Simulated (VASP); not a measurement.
Here is a VASP 6.6.1 calculation.

INCAR

```
SYSTEM = CdS
PREC = Accurate
ENCUT = 520
EDIFF = 1E-6
ISMEAR = -1
SIGMA = 0.05
LREAL = .FALSE.
LASPH = .TRUE.
NELM = 80
ALGO = Normal
ISIF = 2
LWAVE = .FALSE.
LCHARG = .FALSE.
GGA = PS
NBANDS = 26
```

File KPOINTS:

```
regular mesh
0
G
  5 5 3
  0 0 0
```

Contents of POSCAR:

```
CdS
1.0
    4.1500000000      0.0000000000      0.0000000000
   -2.0750000000      3.5940054257      0.0000000000
    0.0000000000      0.0000000000      6.7370000000
Cd S
2 2
Direct
    0.6666666667      0.3333333333      0.5000000000
    0.3333333333      0.6666666667      0.0000000000
    0.6666666667      0.3333333333      0.8750000000
    0.3333333333      0.6666666667      0.3750000000
```

Potentials or basis: VASP PAW PBE potentials, release 64 (Cd, S).

Run with:

```bash
$ cat potpaw_PBE.64/Cd/POTCAR potpaw_PBE.64/S/POTCAR > POTCAR
$ mpirun -np 1 vasp_std > vasp.out
```

Task: Predict the pressure.

Result: -0.6 GPa.

Task: Predict the largest force.

Result: 0.064 eV/Å.

Task: What does it give for the band gap on the k mesh?

Result: 1.06 eV, direct.

Stress tensor (GPa, compression positive):
```
-0.77  0.00  0.00
 0.00 -0.77  0.00
 0.00  0.00 -0.23
```

Caveat: the PAW data sets were made with another functional, which shifts forces and pressure a little.

**Measured values to compare with.**

“Isotope dependence of band-gap energy”, 2008, arxiv:0807.2152 quotes, for a bulk crystal of CdS: band gap 2.5809 ± 0.0002 eV.

Measured gap of CdS: 2.5809 eV (quoted in “Isotope dependence of band-gap energy”, 2008, arxiv:0807.2152). This calculation gives 1.06 eV (-1.52 eV). So large a miss can be the level of theory's own, or it may mean another phase, state or a wrong row. Spin-orbit coupling on Cd is left out. The value is that of PBEsol, without temperature or zero-point motion. Semilocal functionals fall short of measured gaps as a rule.

Time and hardware: the PBEsol single point behind this (4 atoms in its input) needed 43 s of wall time on one MPI rank of AMD EPYC 7R43 (Zen 3). The host was shared, so the time is rough.
